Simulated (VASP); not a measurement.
# TiPd (P4/mmm) in VASP: further runs

TiPd is run at these levels: r2SCAN; tasks: single point.

Program: VASP 6.6.1. These are calculated values, not measurements. Logs are shortened: lines on timing, memory, paths and dates and some standing lists are left out, and cuts for length are marked.

## Step 1: The cell of the first run

The structure is tetragonal, space group P4/mmm (No. 123). The conventional cell has a = 2.824 Å, b = 2.824 Å, c = 3.879 Å, α = 90.00°, β = 90.00°, γ = 90.00°. Ti (site symmetry 4/mmm) has 8 Pd at 2.78 Å and 4 Ti at 2.82 Å within 3.7 Å. Within 3.7 Å of Pd (site symmetry 4/mmm) lie 8 Ti at 2.78 Å and 4 Pd at 2.82 Å.

## Step 2: Single point, r2SCAN

Contents of POSCAR:

```
TiPd
1.0
    2.8240603015      0.0000000000      0.0000000000
    0.0000000000      2.8240603015      0.0000000000
    0.0000000000      0.0000000000      3.8786074049
Ti Pd
1 1
Direct
    0.0000000000      0.0000000000      0.0000000000
    0.5000000000      0.5000000000      0.5000000000
```

Contents of INCAR.step1:

```
SYSTEM = TiPd
PREC = Accurate
ENCUT = 520
ISMEAR = 1
SIGMA = 0.1
LREAL = .False.
LASPH = .True.
NELM = 100
NBANDS = 18
GGA = PE
ALGO = Normal
EDIFF = 1E-4
LWAVE = .True.
LCHARG = .False.
```

Contents of INCAR.step2:

```
SYSTEM = TiPd
PREC = Accurate
ENCUT = 520
EDIFF = 1E-7
ISMEAR = 1
SIGMA = 0.1
LREAL = .False.
LASPH = .True.
NELM = 100
ALGO = Normal
ISIF = 2
LWAVE = .False.
LCHARG = .False.
METAGGA = R2SCAN
LMIXTAU = .True.
NBANDS = 18
ISTART = 1
```

Contents of KPOINTS:

```
regular mesh
0
Gamma
  10 10 8
  0 0 0
```

Potentials or basis: VASP PAW PBE potentials, release 64 (Ti_sv, Pd).

Started as:

```sh
> cat potpaw_PBE.64/Ti_sv/POTCAR potpaw_PBE.64/Pd/POTCAR > POTCAR
> cp INCAR.step1 INCAR
> mpirun -np 1 vasp_std > vasp.out
> cp INCAR.step2 INCAR
> mpirun -np 1 vasp_std > vasp.out
```

OUTCAR:

```text
SYSTEM = TiPd
   PREC = Accurate
   ENCUT = 520
   EDIFF = 1E-7
   ISMEAR = 1
   LREAL = .False.
   LASPH = .True.
   NELM = 100
   ISIF = 2
   METAGGA = R2SCAN
   ISTART = 1

 ion  position               nearest neighbor table
   1  0.000  0.000  0.000-   2 2.78   2 2.78   2 2.78   2 2.78   2 2.78   2 2.78   2 2.78   2 2.78

   2  0.500  0.500  0.500-   1 2.78   1 2.78   1 2.78   1 2.78   1 2.78   1 2.78   1 2.78   1 2.78

  LATTYP: Found a simple tetragonal cell.
 ALAT       =     2.8240603015
 C/A-ratio  =     1.3734152216

  Lattice vectors:

 A1 = (   2.8240603015,   0.0000000000,   0.0000000000)
 A2 = (   0.0000000000,   2.8240603015,   0.0000000000)
 A3 = (   0.0000000000,   0.0000000000,   3.8786074049)

Analysis of symmetry for initial positions (statically):
=====================================================================
 Subroutine PRICEL returns:
 Original cell was already a primitive cell.

 Routine SETGRP: Setting up the symmetry group for a
 simple tetragonal supercell.

 Subroutine GETGRP returns: Found 16 space group operations
 (whereof 16 operations were pure point group operations)
 out of a pool of 16 trial point group operations.

The static configuration has the point symmetry D_4h.

Analysis of symmetry for dynamics (positions and initial velocities):
=====================================================================
 Subroutine PRICEL returns:
 Original cell was already a primitive cell.

 Routine SETGRP: Setting up the symmetry group for a
 simple tetragonal supercell.

 Subroutine GETGRP returns: Found 16 space group operations
 (whereof 16 operations were pure point group operations)
 out of a pool of 16 trial point group operations.

The dynamic configuration has the point symmetry D_4h.

 Subroutine INISYM returns: Found 16 space group operations
 (whereof 16 operations are pure point group operations),
 and found     1 'primitive' translations

----------------------------------------------------------------------------------------

                                     Primitive cell

  volume of cell :      30.9331

  direct lattice vectors                    reciprocal lattice vectors
     2.824060301  0.000000000  0.000000000     0.354100088  0.000000000  0.000000000
     0.000000000  2.824060301  0.000000000     0.000000000  0.354100088  0.000000000
     0.000000000  0.000000000  3.878607405     0.000000000  0.000000000  0.257824496

  length of vectors
     2.824060301  2.824060301  3.878607405     0.354100088  0.354100088  0.257824496

  position of ions in fractional coordinates (direct lattice)
[... 79 lines left out ...]
   EDIFF  = 0.1E-06   stopping-criterion for ELM
   LREAL  =      F    real-space projection
   EDIFFG = 0.1E-05   stopping-criterion for IOM
   NSW    =      0    number of steps for IOM
   IBRION =     -1    ionic relax: 0-MD 1-quasi-New 2-CG
   NFREE  =      0    steps in history (QN), initial steepest desc. (CG)
   ISIF   =      2    stress and relaxation
   ISYM   =      2    0-nonsym 1-usesym 2-fastsym
   POTIM  = 0.5000    time-step for ionic-motion
   TEBEG  =    0.0;   TEEND  =   0.0 temperature during run
   PSTRESS=    0.0 pullay stress
   NELECT =      22.0000    total number of electrons
   NUPDOWN=      -1.0000    fix difference up-down
   EMIN   =  10.00;   EMAX   =-10.00  energy-range for DOS
   EFERMI =   0.00;   METHOD = LEGACY
   ISMEAR =     1;   SIGMA  =   0.10  broadening in eV -4-tet -1-fermi 0-gaus
   EFERMI_NEDOS =   21; number of points for ismear=-14 and -15
   IALGO  =     38    algorithm
   IMIX   =      4    mixing-type and parameters
     AMIX     =   0.40;   BMIX     =  1.00
     AMIX_MAG =   1.60;   BMIX_MAG =  1.00
  volume/ion in A,a.u.               =      15.47       104.37
  Fermi-wavevector in a.u.,A,eV,Ry     =   1.461306  2.761468 29.054084  2.135415
  Thomas-Fermi vector in A             =   2.577653
   LORBIT       =      0    0 simple, 1 ext, 2 COOP (PROOUT), +10 PAW based schemes
   METAGGA = R2SCAN    functional components
   LHFCALC =     F    Hartree Fock is set to
   AEXX    =    0.0000 exact exchange contribution
   IVDW    =     0    specifies the selected vdW correction
   LEPSILON=     F    determine dielectric tensor
   LRPA    =     F    only Hartree local field effects (RPA)
 non-spin polarized calculation
 Methfessel and Paxton  Order N= 1 SIGMA  =   0.10
  energy-cutoff  :      520.00
  volume of cell :       30.93
 maximum number of plane-waves:       856
 NGX is ok and might be reduce to    24
   NGX = 11   NGY = 11   NGZ = 15

 number of electron      21.9999997 magnetization

 Free energy of the ion-electron system (eV)
  ---------------------------------------------------
  ext. energy  EPLUGINS =         0.00000000
  ---------------------------------------------------
  free energy    TOTEN  =       -36.96825118 eV

  energy without entropy =      -36.96734342  energy(sigma->0) =      -36.96794860

 E-fermi :   9.8821     XC(G=0): -13.5323

 val. band max:        9.8771154797   @ k =   0.5000   0.1000   0.0000
 cond. band min:       9.8876883806   @ k =   0.5000   0.2000   0.5000
 fundamental gap:      0.0105729009
 Fermi energy:         9.8820799474

 k-point     1 :       0.0000    0.0000    0.0000
  band No.  band energies     occupation
      1     -49.5854      2.00000
      2     -24.8569      2.00000
      3     -24.4970      2.00000
      4     -24.4970      2.00000
      5       2.2770      2.00000
      6       4.3465      2.00000
[... 481 lines left out ...]
      5       3.3379      2.00000
      6       4.7805      2.00000
[... 10 lines left out ...]
     17      19.2378      0.00000
     18      22.2936      0.00000

 [... further k-points ...]

------------------------ aborting loop because EDIFF is reached ----------------------------------------

  FORCE on cell =-STRESS in cart. coord.  units (eV):
  Direction    XX          YY          ZZ          XY          YZ          ZX
  --------------------------------------------------------------------------------------
  -------------------------------------------------------------------------------------
  Total       -0.2831520     -0.2831520     -0.2224359      0.0000000     -0.0000000     -0.0000000
  in kB      -14.6658252    -14.6658252    -11.5210388      0.0000000     -0.0000000     -0.0000000
  external PRESSURE =     -13.6175631 kB  Pullay stress =       0.0000000 kB

 VOLUME and BASIS-vectors are now :
 -----------------------------------------------------------------------------
  energy-cutoff  :      520.00
  volume of cell :       30.93
      direct lattice vectors                 reciprocal lattice vectors
     2.824060301  0.000000000  0.000000000     0.354100088  0.000000000  0.000000000
     0.000000000  2.824060301  0.000000000     0.000000000  0.354100088  0.000000000
     0.000000000  0.000000000  3.878607405     0.000000000  0.000000000  0.257824496

 POSITION                                       TOTAL-FORCE (eV/Angst)
 -----------------------------------------------------------------------------------
      0.00000      0.00000      0.00000         0.000000      0.000000      0.000000
      1.41203      1.41203      1.93930         0.000000      0.000000      0.000000
 -----------------------------------------------------------------------------------
    total drift:                                0.000000      0.000000     -0.000000

  FREE ENERGIE OF THE ION-ELECTRON SYSTEM (eV)
  ---------------------------------------------------
  free  energy   TOTEN  =       -36.9682511806 eV

  energy  without entropy=      -36.9673434242  energy(sigma->0) =      -36.96794860
```

OUTCAR.step1:

```text
SYSTEM = TiPd
   PREC = Accurate
   ENCUT = 520
   ISMEAR = 1
   LREAL = .False.
   LASPH = .True.
[... 728 lines left out ...]
      0.00000      0.00000      0.00000         0.000000      0.000000      0.000000
      1.41203      1.41203      1.93930         0.000000      0.000000      0.000000
 -----------------------------------------------------------------------------------
    total drift:                                0.000000      0.000000     -0.000000

  FREE ENERGIE OF THE ION-ELECTRON SYSTEM (eV)
  ---------------------------------------------------
  free  energy   TOTEN  =       -14.1075900978 eV

  energy  without entropy=      -14.1066333506  energy(sigma->0) =      -14.10727118
```

OSZICAR.step1:

```text
N       E                     dE             d eps       ncg     rms          rms(c)
DAV:   1     0.183807494496E+03    0.18381E+03   -0.11377E+04  3780   0.140E+03
DAV:   2    -0.604075072622E+01   -0.18985E+03   -0.18411E+03  3930   0.360E+02
DAV:   3    -0.156068120233E+02   -0.95661E+01   -0.94486E+01  4832   0.819E+01
DAV:   4    -0.158391701527E+02   -0.23236E+00   -0.23139E+00  4508   0.113E+01
DAV:   5    -0.158458929442E+02   -0.67228E-02   -0.67219E-02  4516   0.180E+00    0.108E+01
DAV:   6    -0.144678367722E+02    0.13781E+01   -0.81451E+00  4032   0.265E+01    0.586E+00
DAV:   7    -0.142932908657E+02    0.17455E+00   -0.43573E+00  4094   0.166E+01    0.366E+00
DAV:   8    -0.141068943134E+02    0.18640E+00   -0.72705E-01  4378   0.731E+00    0.116E+00
DAV:   9    -0.141081802377E+02   -0.12859E-02   -0.39465E-02  4558   0.193E+00    0.490E-01
DAV:  10    -0.141075102890E+02    0.66995E-03   -0.76640E-03  4396   0.730E-01    0.135E-01
DAV:  11    -0.141075900978E+02   -0.79809E-04   -0.85917E-04  4990   0.244E-01
   1 F= -.14107590E+02 E0= -.14107271E+02  d E =-.956747E-03
```

It took 5.1 min on 1 thread of Intel Xeon 8259CL, shared host; peak memory 0.2 GiB.

Results:

* Free energy: -36.9683 eV
* Pressure: -1.4 GPa
* Band gap on the k mesh: zero (bands 11 and 12 overlap by 3.43 eV)

Stress tensor (GPa, compression positive):
```
-1.47  0.00  0.00
 0.00 -1.47  0.00
 0.00  0.00 -1.15
```

Caveat: the PAW data sets were made with another functional, which shifts forces and pressure a little.

## Step 3: Single point, r2SCAN

This run uses another cell than the first one, of 15.93 Å³/atom.

Contents of POSCAR:

```
TiPd
1.0
    2.8517489329      0.0000000000      0.0000000000
    0.0000000000      2.8517489329      0.0000000000
    0.0000000000      0.0000000000      3.9166353927
Ti Pd
1 1
Direct
    0.0000000000      0.0000000000      0.0000000000
    0.5000000000      0.5000000000      0.5000000000
```

Contents of INCAR.step1:

```
PREC = Accurate
ENCUT = 520
ISMEAR = 1
SIGMA = 0.1
LREAL = False
LASPH = True
NELM = 100
NBANDS = 18
GGA = PE
ALGO = Normal
EDIFF = 1E-4
LWAVE = True
LCHARG = False
```

Contents of INCAR.step2:

```
PREC = Accurate
ENCUT = 520
EDIFF = 1E-6
ISMEAR = 1
SIGMA = 0.1
LREAL = False
LASPH = True
NELM = 100
ALGO = Normal
ISIF = 2
LWAVE = False
LCHARG = True
METAGGA = R2SCAN
LMIXTAU = True
LELF = True
LVHAR = True
NBANDS = 18
ISTART = 1
```

Contents of KPOINTS:

```
Automatic mesh
0
Gamma
  10 10 8
```

Potentials or basis: VASP PAW PBE potentials, release 64 (Ti_sv, Pd).

Started as:

```sh
> cat potpaw_PBE.64/Ti_sv/POTCAR potpaw_PBE.64/Pd/POTCAR > POTCAR
> cp INCAR.step1 INCAR
> mpirun -np 1 vasp_std > vasp.out
> cp INCAR.step2 INCAR
> mpirun -np 1 vasp_std > vasp.out
```

It took 4.6 min on 1 thread of Intel Xeon 8259CL, shared host; peak memory 0.2 GiB.

It converged, with:

| Quantity | Value |
| --- | --- |
| Free energy | -36.9477 eV |
| Pressure | -5.9 GPa |
| Band gap on the k mesh | zero (bands 11 and 12 overlap by 3.27 eV) |

Stress tensor (GPa, compression positive):
```
-5.76  0.00  0.00
 0.00 -5.76  0.00
 0.00  0.00 -6.08
```

Levels at points of the mesh, in eV from the Fermi level:
```
           k point  band 8  band 9  band 10  band 11  band 12  band 13  band 14  band 15
(0.00, 0.00, 0.00)   -2.94   -2.94    -1.95    -0.42     0.71     2.69     2.69     3.07
(0.50, 0.00, 0.00)   -2.95   -2.69    -2.45    -0.79    -0.35     1.10     1.52     2.19
(0.50, 0.50, 0.00)   -4.78   -0.95     0.46     2.24     2.24     2.48     2.48     2.62
(0.00, 0.00, 0.50)   -2.71   -2.69    -2.69    -1.89    -1.02     1.22     1.74     1.74
(0.50, 0.00, 0.50)   -3.19   -2.88     0.04     0.04     0.24     0.31     2.28     2.68
(0.50, 0.50, 0.50)   -2.45   -2.13    -1.03    -1.03    -0.95     2.18     3.76     8.50
```

Caveat: the cell stands under tension; the PAW data sets were made with another functional, which shifts forces and pressure a little.

## Step 4: Single point, r2SCAN

This run uses another cell than the first one, of 16.39 Å³/atom.

Contents of POSCAR:

```
TiPd
1.0
    2.8789100812      0.0000000000      0.0000000000
    0.0000000000      2.8789100812      0.0000000000
    0.0000000000      0.0000000000      3.9539389273
Ti Pd
1 1
Direct
    0.0000000000      0.0000000000      0.0000000000
    0.5000000000      0.5000000000      0.5000000000
```

Contents of INCAR.step1:

```
SYSTEM = TiPd
ALGO = Normal
EDIFF = 1E-4
ENCUT = 520
GGA = PE
ISMEAR = 1
LASPH = .True.
LCHARG = .False.
LREAL = .False.
LWAVE = .True.
NBANDS = 18
NELM = 60
PREC = Accurate
SIGMA = 0.1
```

Contents of INCAR.step2:

```
SYSTEM = TiPd
ALGO = Normal
EDIFF = 1E-6
ENCUT = 520
ISIF = 2
ISMEAR = 1
ISTART = 1
LASPH = .True.
LCHARG = .True.
LELF = .True.
LMIXTAU = .True.
LREAL = .False.
LVHAR = .True.
LWAVE = .False.
METAGGA = R2SCAN
NBANDS = 18
NELM = 60
PREC = Accurate
SIGMA = 0.1
```

Contents of KPOINTS:

```
k-points
0
Gamma
  10 10 8
  0 0 0
```

Started as:

```sh
> cat potpaw_PBE.64/Ti_sv/POTCAR potpaw_PBE.64/Pd/POTCAR > POTCAR
> cp INCAR.step1 INCAR
> mpirun -np 1 vasp_std > vasp.out
> cp INCAR.step2 INCAR
> mpirun -np 1 vasp_std > vasp.out
```

Wall time 4.6 min (1 thread of Intel Xeon 8259CL, shared host); peak memory 0.2 GiB.

The run converged. Its results:

- Free energy: -36.9035 eV
- Pressure: -9.7 GPa
- Band gap on the k mesh: zero (bands 11 and 12 overlap by 3.12 eV)

Stress tensor (GPa, compression positive):
```
 -9.36   0.00   0.00
  0.00  -9.36   0.00
  0.00   0.00 -10.24
```

Levels at points of the mesh, in eV from the Fermi level:
| k point | band 9 | band 10 | band 11 | band 12 | band 13 | band 14 |
| --- | --- | --- | --- | --- | --- | --- |
| (0.00, 0.00, 0.00) | -2.85 | -1.90 | -0.41 | 0.68 | 2.58 | 2.58 |
| (0.50, 0.00, 0.00) | -2.63 | -2.38 | -0.75 | -0.31 | 1.02 | 1.47 |
| (0.50, 0.50, 0.00) | -0.95 | 0.42 | 2.15 | 2.15 | 2.41 | 2.41 |
| (0.00, 0.00, 0.50) | -2.62 | -2.62 | -1.84 | -0.98 | 1.19 | 1.68 |
| (0.50, 0.00, 0.50) | -2.80 | 0.02 | 0.04 | 0.26 | 0.27 | 2.19 |
| (0.50, 0.50, 0.50) | -2.04 | -0.98 | -0.98 | -0.94 | 2.11 | 3.61 |

Caveat: the cell stands under tension; the PAW data sets were made with another functional, which shifts forces and pressure a little.

## Step 5: Summary

```csv
cell,gap on the mesh (eV),pressure (GPa)
"a = 2.824, b = 2.824, c = 3.879 Å, 2 atoms",none,-1.4
"a = 2.852, b = 2.852, c = 3.917 Å, 2 atoms",none,-5.9
"a = 2.879, b = 2.879, c = 3.954 Å, 2 atoms",none,-9.7
```

Alike in all rows: task single point; level r2SCAN; potentials or basis VASP PAW PBE potentials, release 64 (Ti_sv, Pd); no spin polarisation; k mesh 10 × 10 × 8; cutoff (eV) 520; smearing methfessel-paxton 0.1 eV.

Caveats: the PAW data sets were made with another functional, which shifts forces and pressure a little; the cell stands under tension (at least some runs).

Total energies depend on the potentials used, so only differences within one code and one set of settings carry meaning.
